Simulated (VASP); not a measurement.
# YSi (Cmcm) in VASP: relaxation of shape and atoms at fixed volume with PBEsol

Aim: the relaxation of shape and atoms at fixed volume of YSi with PBEsol.

Program: VASP 6.6.1. These are calculated values, not measurements. Logs are shortened: lines on timing, memory, paths and dates and some standing lists are left out, and cuts for length are marked.

## (1) The cell of the first run

The structure is orthorhombic, space group Cmcm (No. 63). Conventional cell: a = 4.370 Å, b = 10.796 Å, c = 3.930 Å, α = 90.00°, β = 90.00°, γ = 90.00°. Y (site symmetry m2m) has 7 Si at 3.02 to 3.19 Å and 8 Y at 3.60 to 3.93 Å within 4.0 Å. Si (site symmetry m2m) has 2 Si at 2.56 Å and 7 Y at 3.02 to 3.19 Å within 3.4 Å.

## (2) Relaxation of shape and atoms at fixed volume, PBEsol (23.18 Å³/atom)

Input file INCAR:

```
ALGO     = Normal         # electronic algorithm
EDIFF    = 1E-7           # SCF threshold, eV
EDIFFG   = -0.01          # ionic threshold
ENCUT    = 500            # plane-wave cutoff, eV
GGA      = PS             # functional
GGA_COMPAT= False        
IBRION   = 2              # ionic algorithm
ISIF     = 4              # what is computed and relaxed
ISMEAR   = 0              # smearing method
LASPH    = True           # aspherical terms in the spheres
LCHARG   = False          # write CHGCAR
LREAL    = False          # projectors in reciprocal space
LWAVE    = False          # write WAVECAR
NELM     = 120            # most SCF steps
NELMIN   = 4            
NSW      = 50             # ionic steps
PREC     = Accurate       # precision mode
SIGMA    = 0.1            # smearing width, eV
```

Input file KPOINTS:

```
k-points
0
Gamma
  10 10 12
```

Input file POSCAR:

```
YSi
1.0
    2.1848422771     -5.3982492366      0.0000000000
    2.1848422771      5.3982492366      0.0000000000
    0.0000000000      0.0000000000      3.9299131627
Y Si
2 2
Direct
    0.1394832956      0.8605167044      0.2500000000
    0.8605167044      0.1394832956      0.7500000000
    0.4238239978      0.5761760022      0.2500000000
    0.5761760022      0.4238239978      0.7500000000
```

Potentials or basis: VASP PAW PBE potentials, release 64 (Y_sv, Si).

Command:

```sh
$ cat potpaw_PBE.64/Y_sv/POTCAR potpaw_PBE.64/Si/POTCAR > POTCAR
$ mpirun -np 1 vasp_std > vasp.out
```

OUTCAR:

```text
EDIFF = 1E-7
   EDIFFG = -0.01
   ENCUT = 500
   GGA = PS
   IBRION = 2
   ISIF = 4
   ISMEAR = 0
   LASPH = True
   LREAL = False
   NELM = 120
   NELMIN = 4
   NSW = 50
   PREC = Accurate

 ion  position               nearest neighbor table
   1  0.139  0.861  0.250-   4 3.02   4 3.02   4 3.02   4 3.02   3 3.07   3 3.19   3 3.19   2 3.60
                             2 3.60   2 3.79   2 3.79   2 3.79   2 3.79
   2  0.861  0.139  0.750-   3 3.02   3 3.02   3 3.02   3 3.02   4 3.07   4 3.19   4 3.19   1 3.60
                             1 3.60   1 3.79   1 3.79   1 3.79   1 3.79
   3  0.424  0.576  0.250-   4 2.56   4 2.56   2 3.02   2 3.02   2 3.02   2 3.02   1 3.07   1 3.19
                             1 3.19
   4  0.576  0.424  0.750-   3 2.56   3 2.56   1 3.02   1 3.02   1 3.02   1 3.02   2 3.07   2 3.19
                             2 3.19

  LATTYP: Found a base centered orthorhombic cell.
 ALAT       =     4.3696845542
 B/A-ratio  =     2.4707729675
 C/A-ratio  =     0.8993585496

  Lattice vectors:

 A1 = (   2.1848422771,  -5.3982492366,   0.0000000000)
 A2 = (   2.1848422771,   5.3982492366,   0.0000000000)
 A3 = (   0.0000000000,   0.0000000000,   3.9299131627)

Analysis of symmetry for initial positions (statically):
=====================================================================
 Subroutine PRICEL returns:
 Original cell was already a primitive cell.

 Routine SETGRP: Setting up the symmetry group for a
 base centered orthorhombic supercell.

 Subroutine GETGRP returns: Found  8 space group operations
 (whereof  4 operations were pure point group operations)
 out of a pool of  8 trial point group operations.

The static configuration has the point symmetry C_2h.
 The point group associated with its full space group is D_2h.

Analysis of symmetry for dynamics (positions and initial velocities):
=====================================================================
 Subroutine PRICEL returns:
 Original cell was already a primitive cell.

 Routine SETGRP: Setting up the symmetry group for a
 base centered orthorhombic supercell.

 Subroutine GETGRP returns: Found  8 space group operations
 (whereof  4 operations were pure point group operations)
 out of a pool of  8 trial point group operations.

The dynamic configuration has the point symmetry C_2h.
 The point group associated with its full space group is D_2h.

 Subroutine INISYM returns: Found  8 space group operations
 (whereof  4 operations are pure point group operations),
 and found     1 'primitive' translations

----------------------------------------------------------------------------------------

                                     Primitive cell

  volume of cell :      92.7013

  direct lattice vectors                    reciprocal lattice vectors
     2.184842277 -5.398249237  0.000000000     0.228849471 -0.092622622  0.000000000
     2.184842277  5.398249237  0.000000000     0.228849471  0.092622622  0.000000000
     0.000000000  0.000000000  3.929913163     0.000000000  0.000000000  0.254458549

  length of vectors
     5.823626928  5.823626928  3.929913163     0.246882625  0.246882625  0.254458549

  position of ions in fractional coordinates (direct lattice)
     0.139483296  0.860516704  0.250000000
     0.860516704  0.139483296  0.750000000
     0.423823998  0.576176002  0.250000000
     0.576176002  0.423823998  0.750000000

  ion indices of the primitive-cell ions
   primitive index   ion index
                 1           1
                 2           2
                 3           3
                 4           4

----------------------------------------------------------------------------------------

 KPOINTS: k-points

Automatic generation of k-mesh.
 Grid dimensions read from file:
 generate k-points for:   10   10   12

 Generating k-lattice:

  Cartesian coordinates                     Fractional coordinates (reciprocal lattice)
     0.022884947 -0.009262262  0.000000000     0.100000000 -0.000000000  0.000000000
     0.022884947  0.009262262  0.000000000    -0.000000000  0.100000000  0.000000000
     0.000000000  0.000000000  0.021204879     0.000000000  0.000000000  0.083333333

  Length of vectors
     0.024688263  0.024688263  0.021204879

  Shift w.r.t. Gamma in fractional coordinates (k-lattice)
     0.000000000  0.000000000  0.000000000

 Subroutine IBZKPT returns following result:
 ===========================================

 Found    217 irreducible k-points:

 Following reciprocal coordinates:
            Coordinates               Weight
  0.000000  0.000000  0.000000      1.000000
  0.100000  0.000000  0.000000      4.000000
  0.200000  0.000000  0.000000      4.000000
  0.300000  0.000000  0.000000      4.000000
  0.400000  0.000000  0.000000      4.000000
  0.500000  0.000000  0.000000      2.000000
[... 16 lines left out ...]
  0.300000  0.300000  0.000000      2.000000
  0.400000  0.300000  0.000000      4.000000
 [... further k-points ...]
   k-points           NKPTS =    217   k-points in BZ     NKDIM =    217   number of bands    NBANDS=     19
   number of dos      NEDOS =    301   number of ions     NIONS =      4
   total plane-waves  NPLWV =  52920
   dimension x,y,z NGX =    42 NGY =   42 NGZ =   30
   dimension x,y,z NGXF=    84 NGYF=   84 NGZF=   60
   ions per type =               2   2
   NGX,Y,Z   is equivalent  to a cutoff of  11.99, 11.99, 12.69 a.u.
   NGXF,Y,Z  is equivalent  to a cutoff of  23.98, 23.98, 25.38 a.u.
 SYSTEM =  unknown system
   PREC   = accura    normal or accurate (medium, high low for compatibility)
   ISTART =      0    job   : 0-new  1-cont  2-samecut
   ICHARG =      2    charge: 1-file 2-atom 10-const
   ISPIN  =      1    spin polarized calculation?
   LNONCOLLINEAR =      F non collinear calculations
   LSORBIT =      F    spin-orbit coupling
   LASPH  =      T    aspherical Exc in radial PAW
   ENCUT  =  500.0 eV  36.75 Ry    6.06 a.u.  10.62 10.62  7.17*2*pi/ulx,y,z
   NELM   =    120;   NELMIN=  4; NELMDL= -5     # of ELM steps
   EDIFF  = 0.1E-06   stopping-criterion for ELM
   LREAL  =      F    real-space projection
   EDIFFG = -.1E-01   stopping-criterion for IOM
   NSW    =     50    number of steps for IOM
   IBRION =      2    ionic relax: 0-MD 1-quasi-New 2-CG
   NFREE  =      1    steps in history (QN), initial steepest desc. (CG)
   ISIF   =      4    stress and relaxation
   ISYM   =      2    0-nonsym 1-usesym 2-fastsym
   POTIM  = 0.5000    time-step for ionic-motion
   TEBEG  =    0.0;   TEEND  =   0.0 temperature during run
   PSTRESS=    0.0 pullay stress
   NELECT =      30.0000    total number of electrons
   NUPDOWN=      -1.0000    fix difference up-down
   EMIN   =  10.00;   EMAX   =-10.00  energy-range for DOS
   EFERMI =   0.00;   METHOD = LEGACY
   ISMEAR =     0;   SIGMA  =   0.10  broadening in eV -4-tet -1-fermi 0-gaus
   EFERMI_NEDOS =   21; number of points for ismear=-14 and -15
   IALGO  =     38    algorithm
   IMIX   =      4    mixing-type and parameters
     AMIX     =   0.40;   BMIX     =  1.00
     AMIX_MAG =   1.60;   BMIX_MAG =  1.00
  volume/ion in A,a.u.               =      23.18       156.39
  Fermi-wavevector in a.u.,A,eV,Ry     =   1.123966  2.123988 17.188241  1.263300
  Thomas-Fermi vector in A             =   2.260635
   LORBIT       =      0    0 simple, 1 ext, 2 COOP (PROOUT), +10 PAW based schemes
   GGA     = PS    functional components
   LHFCALC =     F    Hartree Fock is set to
   AEXX    =    0.0000 exact exchange contribution
   IVDW    =     0    specifies the selected vdW correction
   LEPSILON=     F    determine dielectric tensor
   LRPA    =     F    only Hartree local field effects (RPA)
 conjugate gradient relaxation of ions
 non-spin polarized calculation
 Gauss-broadening in eV      SIGMA  =   0.10
  energy-cutoff  :      500.00
  volume of cell :       92.70
 maximum number of plane-waves:      2372
   NGX = 21   NGY = 21   NGZ = 15

--------------------------------------- Ionic step        1  -------------------------------------------

 number of electron      30.0000001 magnetization

 Free energy of the ion-electron system (eV)
  ---------------------------------------------------
  ext. energy  EPLUGINS =         0.00000000
  ---------------------------------------------------
  free energy    TOTEN  =       -28.63614752 eV

  energy without entropy =      -28.62379078  energy(sigma->0) =      -28.62996915

------------------------ aborting loop because EDIFF is reached ----------------------------------------

  FORCE on cell =-STRESS in cart. coord.  units (eV):
  Direction    XX          YY          ZZ          XY          YZ          ZX
  --------------------------------------------------------------------------------------
  -------------------------------------------------------------------------------------
  Total       -4.3759800     -4.3034729     -4.3722448      0.0000000      0.0000000      0.0000000
  in kB      -75.6310173    -74.3778599    -75.5664602      0.0000000      0.0000000      0.0000000
  external PRESSURE =     -75.1917791 kB  Pullay stress =       0.0000000 kB
[... 99 lines left out ...]
  energy  without entropy=      -28.6240599354  energy(sigma->0) =      -28.63028649

--------------------------------------- Ionic step        4  -------------------------------------------

 number of electron      30.0000000 magnetization

 Free energy of the ion-electron system (eV)
  ---------------------------------------------------
  ext. energy  EPLUGINS =         0.00000000
  ---------------------------------------------------
  free energy    TOTEN  =       -28.63654437 eV

  energy without entropy =      -28.62412517  energy(sigma->0) =      -28.63033477

 E-fermi :   4.9822     XC(G=0): -10.1630

 val. band max:        4.9695698749   @ k =   0.3000   0.0000   0.1667
 cond. band min:       4.9878271249   @ k =  -0.4000   0.3000   0.0833
 fundamental gap:      0.0182572500
 Fermi energy:         4.9821539541

 k-point     1 :       0.0000    0.0000    0.0000
  band No.  band energies     occupation
      1     -37.4142      2.00000
      2     -37.3696      2.00000
      3     -17.6207      2.00000
      4     -17.4634      2.00000
      5     -17.4184      2.00000
      6     -17.4117      2.00000
[... 11 lines left out ...]
     18       7.3901      0.00000
     19       7.4440      0.00000
[... 489 lines left out ...]
      3     -17.5986      2.00000
      4     -17.4840      2.00000
      5     -17.4474      2.00000
      6     -17.3614      2.00000
[... 11 lines left out ...]
     18       6.6611      0.00000
     19       6.8740      0.00000

 [... further k-points ...]

------------------------ aborting loop because EDIFF is reached ----------------------------------------

  FORCE on cell =-STRESS in cart. coord.  units (eV):
  Direction    XX          YY          ZZ          XY          YZ          ZX
  --------------------------------------------------------------------------------------
  -------------------------------------------------------------------------------------
  Total       -4.3279732     -4.3295894     -4.3279629      0.0000000      0.0000000      0.0000000
  in kB      -74.8013042    -74.8292380    -74.8011259      0.0000000      0.0000000      0.0000000
  external PRESSURE =     -74.8105560 kB  Pullay stress =       0.0000000 kB
[... 19 lines left out ...]
  FREE ENERGIE OF THE ION-ELECTRON SYSTEM (eV)
  ---------------------------------------------------
  free  energy   TOTEN  =       -28.6365443661 eV

  energy  without entropy=      -28.6241251650  energy(sigma->0) =      -28.63033477

 reached required accuracy - stopping structural energy minimisation
```

Wall time 6.2 min (1 thread of Intel Xeon 6975P-C (Granite Rapids), shared host); peak memory 0.51 GiB.

Results:

- Free energy: -28.6365 eV
- Energy gained by relaxing: 0.1 meV/atom
- Ionic steps: 4
- Pressure after relaxing: -7.5 GPa
- Largest force after relaxing: 0.005 eV/Å
- Band gap on the k mesh: zero (bands 15 and 16 overlap by 1.59 eV)

Forces on the atoms (eV/Å):
```
Y    0.000  0.002  0.000
Y    0.000 -0.002  0.000
Si   0.000  0.005  0.000
Si   0.000 -0.005  0.000
```

Step by step:
```tsv
step	energy change (eV)	largest force (eV/Å)	pressure (GPa)	volume (Å³)
1	0.0000	0.0522	-7.52	92.70
2	-0.0003	0.0328	-7.50	92.70
3	-0.0004	0.0086	-7.48	92.70
4	-0.0004	0.0047	-7.48	92.70
```

Final structure:
```yaml
crystal:
  lattice:
    - [2.18369, -5.40193, 0.00000]
    - [2.18369, 5.40193, 0.00000]
    - [0.00000, 0.00000, 3.92931]
  atoms:
    - { symbol: Y, position: [0.13887, 0.86113, 0.25000] }
    - { symbol: Y, position: [0.86113, 0.13887, 0.75000] }
    - { symbol: Si, position: [0.42397, 0.57603, 0.25000] }
    - { symbol: Si, position: [0.57603, 0.42397, 0.75000] }
```

Caveat: the PAW data sets were made with another functional, which shifts forces and pressure a little.
